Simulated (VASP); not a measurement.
# Y2C (R-3m) in VASP: single point with PBEsol

Aim: the single point of Y2C with PBEsol.

Everything below comes from runs of VASP 6.6.1. Logs are shortened: lines on timing, memory, paths and dates and some standing lists are left out, and cuts for length are marked.

## 1. The cell of the first run

It takes space group R-3m (No. 166, trigonal). Conventional cell: a = 3.562 Å, b = 3.562 Å, c = 18.273 Å, α = 90.00°, β = 90.00°, γ = 120.00°. Y (site symmetry 3m) has 3 C at 2.45 Å within 3.2 Å. Within 3.2 Å of C (site symmetry -3m) lie 6 Y at 2.45 Å.

## 2. Single point, PBEsol

INCAR

```
  PREC = Accurate
  ENCUT = 520
  EDIFF = 1E-7
  ISMEAR = 0
  SIGMA = 0.1
  LREAL = F
  LASPH = T
  NELM = 80
  ALGO = Normal
  ISIF = 2
  LWAVE = F
  LCHARG = F
  GGA = PS
  NBANDS = 20
```

KPOINTS

```
Automatic mesh
0
Gamma
  15 15 15
```

POSCAR

```
Y2C
1.0
    1.7809354786      1.0282235780      6.0910454143
   -1.7809354786      1.0282235780      6.0910454143
    0.0000000000     -2.0564471560      6.0910454143
Y C
2 1
Direct
    0.2601766414      0.2601766414      0.2601766414
    0.7398233586      0.7398233586      0.7398233586
    0.0000000000      0.0000000000      0.0000000000
```

Potentials or basis: VASP PAW PBE potentials, release 64 (Y_sv, C).

Command:

```
cat potpaw_PBE.64/Y_sv/POTCAR potpaw_PBE.64/C/POTCAR > POTCAR
mpirun -np 1 vasp_std > vasp.out
```

OUTCAR:

```text
PREC = Accurate
   ENCUT = 520
   EDIFF = 1E-7
   ISMEAR = 0
   LREAL = F
   LASPH = T
   NELM = 80
   ISIF = 2
   GGA = PS

 ion  position               nearest neighbor table
   1  0.260  0.260  0.260-   3 2.45   3 2.45   3 2.45   2 3.37   2 3.37   2 3.37   2 3.99   2 3.99
                             2 3.99
   2  0.740  0.740  0.740-   3 2.45   3 2.45   3 2.45   1 3.37   1 3.37   1 3.37   1 3.99   1 3.99
                             1 3.99
   3  0.000  0.000  0.000-   2 2.45   2 2.45   1 2.45   1 2.45   2 2.45   1 2.45

  LATTYP: Found a trigonal (rhomboedric) cell.
 ALAT       =     6.4288264205
 COS(alpha) =     0.8465160501

  Lattice vectors:

 A1 = (   1.7809354786,   1.0282235780,   6.0910454143)
 A2 = (  -1.7809354786,   1.0282235780,   6.0910454143)
 A3 = (   0.0000000000,  -2.0564471560,   6.0910454143)

Analysis of symmetry for initial positions (statically):
=====================================================================
 Subroutine PRICEL returns:
 Original cell was already a primitive cell.

 Routine SETGRP: Setting up the symmetry group for a
 trigonal (rhombohedral) supercell.

 Subroutine GETGRP returns: Found 12 space group operations
 (whereof 12 operations were pure point group operations)
 out of a pool of 12 trial point group operations.

The static configuration has the point symmetry D_3d.

Analysis of symmetry for dynamics (positions and initial velocities):
=====================================================================
 Subroutine PRICEL returns:
 Original cell was already a primitive cell.

 Routine SETGRP: Setting up the symmetry group for a
 trigonal (rhombohedral) supercell.

 Subroutine GETGRP returns: Found 12 space group operations
 (whereof 12 operations were pure point group operations)
 out of a pool of 12 trial point group operations.

The dynamic configuration has the point symmetry D_3d.

 Subroutine INISYM returns: Found 12 space group operations
 (whereof 12 operations are pure point group operations),
 and found     1 'primitive' translations

----------------------------------------------------------------------------------------

                                     Primitive cell

  volume of cell :      66.9235

  direct lattice vectors                    reciprocal lattice vectors
     1.780935479  1.028223578  6.091045414     0.280751328  0.162091855  0.054725143
    -1.780935479  1.028223578  6.091045414    -0.280751328  0.162091855  0.054725143
     0.000000000 -2.056447156  6.091045414     0.000000000 -0.324183709  0.054725143

  length of vectors
     6.428826420  6.428826420  6.428826420     0.328770313  0.328770313  0.328770313

  position of ions in fractional coordinates (direct lattice)
     0.260176641  0.260176641  0.260176641
     0.739823359  0.739823359  0.739823359
     0.000000000  0.000000000  0.000000000

  ion indices of the primitive-cell ions
   primitive index   ion index
                 1           1
                 2           2
                 3           3

----------------------------------------------------------------------------------------

 KPOINTS: Automatic mesh

Automatic generation of k-mesh.
 Grid dimensions read from file:
 generate k-points for:   15   15   15

 Generating k-lattice:

  Cartesian coordinates                     Fractional coordinates (reciprocal lattice)
     0.018716755  0.010806124  0.003648343     0.066666667 -0.000000000  0.000000000
    -0.018716755  0.010806124  0.003648343    -0.000000000  0.066666667  0.000000000
     0.000000000 -0.021612247  0.003648343     0.000000000  0.000000000  0.066666667

  Length of vectors
     0.021918021  0.021918021  0.021918021

  Shift w.r.t. Gamma in fractional coordinates (k-lattice)
     0.000000000  0.000000000  0.000000000

 Subroutine IBZKPT returns following result:
 ===========================================

 Found    344 irreducible k-points:

 Following reciprocal coordinates:
            Coordinates               Weight
  0.000000  0.000000  0.000000      1.000000
  0.066667  0.000000 -0.000000      6.000000
  0.133333 -0.000000  0.000000      6.000000
  0.200000  0.000000  0.000000      6.000000
  0.266667 -0.000000  0.000000      6.000000
  0.333333  0.000000  0.000000      6.000000
[... 16 lines left out ...]
  0.133333  0.133333  0.000000      6.000000
  0.200000  0.133333  0.000000     12.000000
 [... further k-points ...]
   k-points           NKPTS =    344   k-points in BZ     NKDIM =    344   number of bands    NBANDS=     20
   number of dos      NEDOS =    301   number of ions     NIONS =      3
   total plane-waves  NPLWV = 110592
   dimension x,y,z NGX =    48 NGY =   48 NGZ =   48
   dimension x,y,z NGXF=    96 NGYF=   96 NGZF=   96
   ions per type =               2   1
   NGX,Y,Z   is equivalent  to a cutoff of  12.41, 12.41, 12.41 a.u.
   NGXF,Y,Z  is equivalent  to a cutoff of  24.83, 24.83, 24.83 a.u.
 SYSTEM =  unknown system
   PREC   = accura    normal or accurate (medium, high low for compatibility)
   ISTART =      0    job   : 0-new  1-cont  2-samecut
   ICHARG =      2    charge: 1-file 2-atom 10-const
   ISPIN  =      1    spin polarized calculation?
   LNONCOLLINEAR =      F non collinear calculations
   LSORBIT =      F    spin-orbit coupling
   LASPH  =      T    aspherical Exc in radial PAW
   ENCUT  =  520.0 eV  38.22 Ry    6.18 a.u.  11.95 11.95 11.95*2*pi/ulx,y,z
   NELM   =     80;   NELMIN=  2; NELMDL= -5     # of ELM steps
   EDIFF  = 0.1E-06   stopping-criterion for ELM
   LREAL  =      F    real-space projection
   EDIFFG = 0.1E-05   stopping-criterion for IOM
   NSW    =      0    number of steps for IOM
   IBRION =     -1    ionic relax: 0-MD 1-quasi-New 2-CG
   NFREE  =      0    steps in history (QN), initial steepest desc. (CG)
   ISIF   =      2    stress and relaxation
   ISYM   =      2    0-nonsym 1-usesym 2-fastsym
   POTIM  = 0.5000    time-step for ionic-motion
   TEBEG  =    0.0;   TEEND  =   0.0 temperature during run
   PSTRESS=    0.0 pullay stress
   NELECT =      26.0000    total number of electrons
   NUPDOWN=      -1.0000    fix difference up-down
   EMIN   =  10.00;   EMAX   =-10.00  energy-range for DOS
   EFERMI =   0.00;   METHOD = LEGACY
   ISMEAR =     0;   SIGMA  =   0.10  broadening in eV -4-tet -1-fermi 0-gaus
   EFERMI_NEDOS =   21; number of points for ismear=-14 and -15
   IALGO  =     38    algorithm
   IMIX   =      4    mixing-type and parameters
     AMIX     =   0.40;   BMIX     =  1.00
     AMIX_MAG =   1.60;   BMIX_MAG =  1.00
  volume/ion in A,a.u.               =      22.31       150.54
  Fermi-wavevector in a.u.,A,eV,Ry     =   1.194556  2.257383 19.415009  1.426963
  Thomas-Fermi vector in A             =   2.330543
   LORBIT       =      0    0 simple, 1 ext, 2 COOP (PROOUT), +10 PAW based schemes
   GGA     = PS    functional components
   LHFCALC =     F    Hartree Fock is set to
   AEXX    =    0.0000 exact exchange contribution
   IVDW    =     0    specifies the selected vdW correction
   LEPSILON=     F    determine dielectric tensor
   LRPA    =     F    only Hartree local field effects (RPA)
 non-spin polarized calculation
 Gauss-broadening in eV      SIGMA  =   0.10
  energy-cutoff  :      520.00
  volume of cell :       66.92
 maximum number of plane-waves:      1840
   NGX = 23   NGY = 23   NGZ = 23

 number of electron      26.0000001 magnetization

 Free energy of the ion-electron system (eV)
  ---------------------------------------------------
  ext. energy  EPLUGINS =         0.00000000
  ---------------------------------------------------
  free energy    TOTEN  =       -24.28140371 eV

  energy without entropy =      -24.26598688  energy(sigma->0) =      -24.27369530

 E-fermi :   3.3263     XC(G=0): -10.0301

 val. band max:        3.3250548693   @ k =  -0.2000  -0.4000   0.1333
 cond. band min:       3.3298901622   @ k =   0.4667   0.4667   0.1333
 fundamental gap:      0.0048352929
 Fermi energy:         3.3263099773

 k-point     1 :       0.0000    0.0000    0.0000
  band No.  band energies     occupation
      1     -38.5230      2.00000
      2     -38.4397      2.00000
      3     -18.9513      2.00000
      4     -18.3531      2.00000
      5     -18.3531      2.00000
      6     -18.2767      2.00000
[... 12 lines left out ...]
     19       7.5703      0.00000
     20       8.2420      0.00000

 k-point     2 :       0.0667    0.0000   -0.0000
  band No.  band energies     occupation
      1     -38.5199      2.00000
      2     -38.4383      2.00000
      3     -18.9427      2.00000
      4     -18.3818      2.00000
      5     -18.3605      2.00000
      6     -18.2995      2.00000
[... 12 lines left out ...]
     19       7.9112      0.00000
     20       8.2945      0.00000

 k-point     3 :       0.1333   -0.0000    0.0000
  band No.  band energies     occupation
      1     -38.5110      2.00000
      2     -38.4344      2.00000
      3     -18.9189      2.00000
      4     -18.4564      2.00000
      5     -18.3808      2.00000
      6     -18.3617      2.00000
[... 12 lines left out ...]
     19       7.7228      0.00000
     20       8.5083      0.00000

 k-point     4 :       0.2000    0.0000    0.0000
  band No.  band energies     occupation
      1     -38.4976      2.00000
      2     -38.4290      2.00000
      3     -18.8866      2.00000
      4     -18.5595      2.00000
      5     -18.4461      2.00000
      6     -18.4096      2.00000
[... 12 lines left out ...]
     19       7.6129      0.00000
     20       8.5392      0.00000

 k-point     5 :       0.2667   -0.0000    0.0000
  band No.  band energies     occupation
      1     -38.4815      2.00000
      2     -38.4234      2.00000
      3     -18.8620      2.00000
      4     -18.6697      2.00000
      5     -18.5262      2.00000
      6     -18.4415      2.00000
[... 12 lines left out ...]
     19       7.7859      0.00000
     20       8.4843      0.00000

 k-point     6 :       0.3333    0.0000    0.0000
  band No.  band energies     occupation
      1     -38.4650      2.00000
      2     -38.4192      2.00000
      3     -18.8754      2.00000
      4     -18.7595      2.00000
      5     -18.5671      2.00000
      6     -18.4711      2.00000
[... 12 lines left out ...]
     19       8.3086      0.00000
     20       8.4380      0.00000

 k-point     7 :       0.4000    0.0000    0.0000
  band No.  band energies     occupation
      1     -38.4505      2.00000
      2     -38.4175      2.00000
      3     -18.9253      2.00000
      4     -18.8175      2.00000
      5     -18.5562      2.00000
      6     -18.4938      2.00000
[... 12 lines left out ...]
     19       8.4672      0.00000
     20       8.9337      0.00000
[... 277 lines left out ...]
 k-point    20 :      -0.2000    0.0667   -0.0000
  band No.  band energies     occupation
      1     -38.4883      2.00000
      2     -38.4252      2.00000
      3     -18.8712      2.00000
      4     -18.6171      2.00000
      5     -18.5137      2.00000
      6     -18.4192      2.00000
[... 12 lines left out ...]
     19       7.9181      0.00000
     20       8.5807      0.00000

 k-point    21 :      -0.1333    0.0667   -0.0000
  band No.  band energies     occupation
      1     -38.5030      2.00000
      2     -38.4308      2.00000
      3     -18.9006      2.00000
      4     -18.5119      2.00000
      5     -18.4427      2.00000
      6     -18.3765      2.00000
[... 12 lines left out ...]
     19       7.9825      0.00000
     20       8.4120      0.00000

 k-point    22 :      -0.0667    0.0667    0.0000
  band No.  band energies     occupation
      1     -38.5140      2.00000
      2     -38.4355      2.00000
      3     -18.9278      2.00000
      4     -18.4286      2.00000
      5     -18.3853      2.00000
      6     -18.3338      2.00000
[... 12 lines left out ...]
     19       8.0896      0.00000
     20       8.1658      0.00000

 k-point    23 :       0.1333    0.1333    0.0000
  band No.  band energies     occupation
      1     -38.5106      2.00000
      2     -38.4347      2.00000
      3     -18.9153      2.00000
      4     -18.4575      2.00000
      5     -18.3846      2.00000
      6     -18.3632      2.00000
[... 12 lines left out ...]
     19       7.5224      0.00000
     20       8.7163      0.00000

 k-point    24 :       0.2000    0.1333    0.0000
  band No.  band energies     occupation
      1     -38.5023      2.00000
      2     -38.4315      2.00000
      3     -18.8944      2.00000
      4     -18.5160      2.00000
      5     -18.4427      2.00000
      6     -18.3778      2.00000
[... 12 lines left out ...]
     19       7.7451      0.00000
     20       8.6539      0.00000

 [... further k-points ...]

------------------------ aborting loop because EDIFF is reached ----------------------------------------

  FORCE on cell =-STRESS in cart. coord.  units (eV):
  Direction    XX          YY          ZZ          XY          YZ          ZX
  --------------------------------------------------------------------------------------
  -------------------------------------------------------------------------------------
  Total       -0.0413045     -0.0413045     -0.0293643      0.0000000      0.0000000      0.0000000
  in kB       -0.9888482     -0.9888482     -0.7029931      0.0000000      0.0000000      0.0000000
  external PRESSURE =      -0.8935631 kB  Pullay stress =       0.0000000 kB

 VOLUME and BASIS-vectors are now :
 -----------------------------------------------------------------------------
  energy-cutoff  :      520.00
  volume of cell :       66.92
      direct lattice vectors                 reciprocal lattice vectors
     1.780935479  1.028223578  6.091045414     0.280751328  0.162091855  0.054725143
    -1.780935479  1.028223578  6.091045414    -0.280751328  0.162091855  0.054725143
     0.000000000 -2.056447156  6.091045414     0.000000000 -0.324183709  0.054725143

 POSITION                                       TOTAL-FORCE (eV/Angst)
 -----------------------------------------------------------------------------------
      0.00000      0.00000      4.75424         0.000000      0.000000      0.003088
      0.00000      0.00000     13.51889         0.000000      0.000000     -0.003088
      0.00000      0.00000      0.00000         0.000000      0.000000      0.000000
 -----------------------------------------------------------------------------------
    total drift:                                0.000000      0.000000     -0.000000

  FREE ENERGIE OF THE ION-ELECTRON SYSTEM (eV)
  ---------------------------------------------------
  free  energy   TOTEN  =       -24.2814037146 eV

  energy  without entropy=      -24.2659868828  energy(sigma->0) =      -24.27369530
```

Wall time 27 min (1 thread of Oxide Virtual Turin-like, shared host); peak memory 0.65 GiB.

What came out:

- Free energy: -24.2814 eV
- Pressure: -0.1 GPa
- Largest force: 0.003 eV/Å
- Band gap on the k mesh: zero (band 13 reaches 3.43 eV, above the bottom of band 14 at 3.05 eV)

Forces on the atoms (eV/Å):
```
Y    0.000  0.000  0.003
Y    0.000  0.000 -0.003
C    0.000  0.000  0.000
```

Caveat: the PAW data sets were made with another functional, which shifts forces and pressure a little.
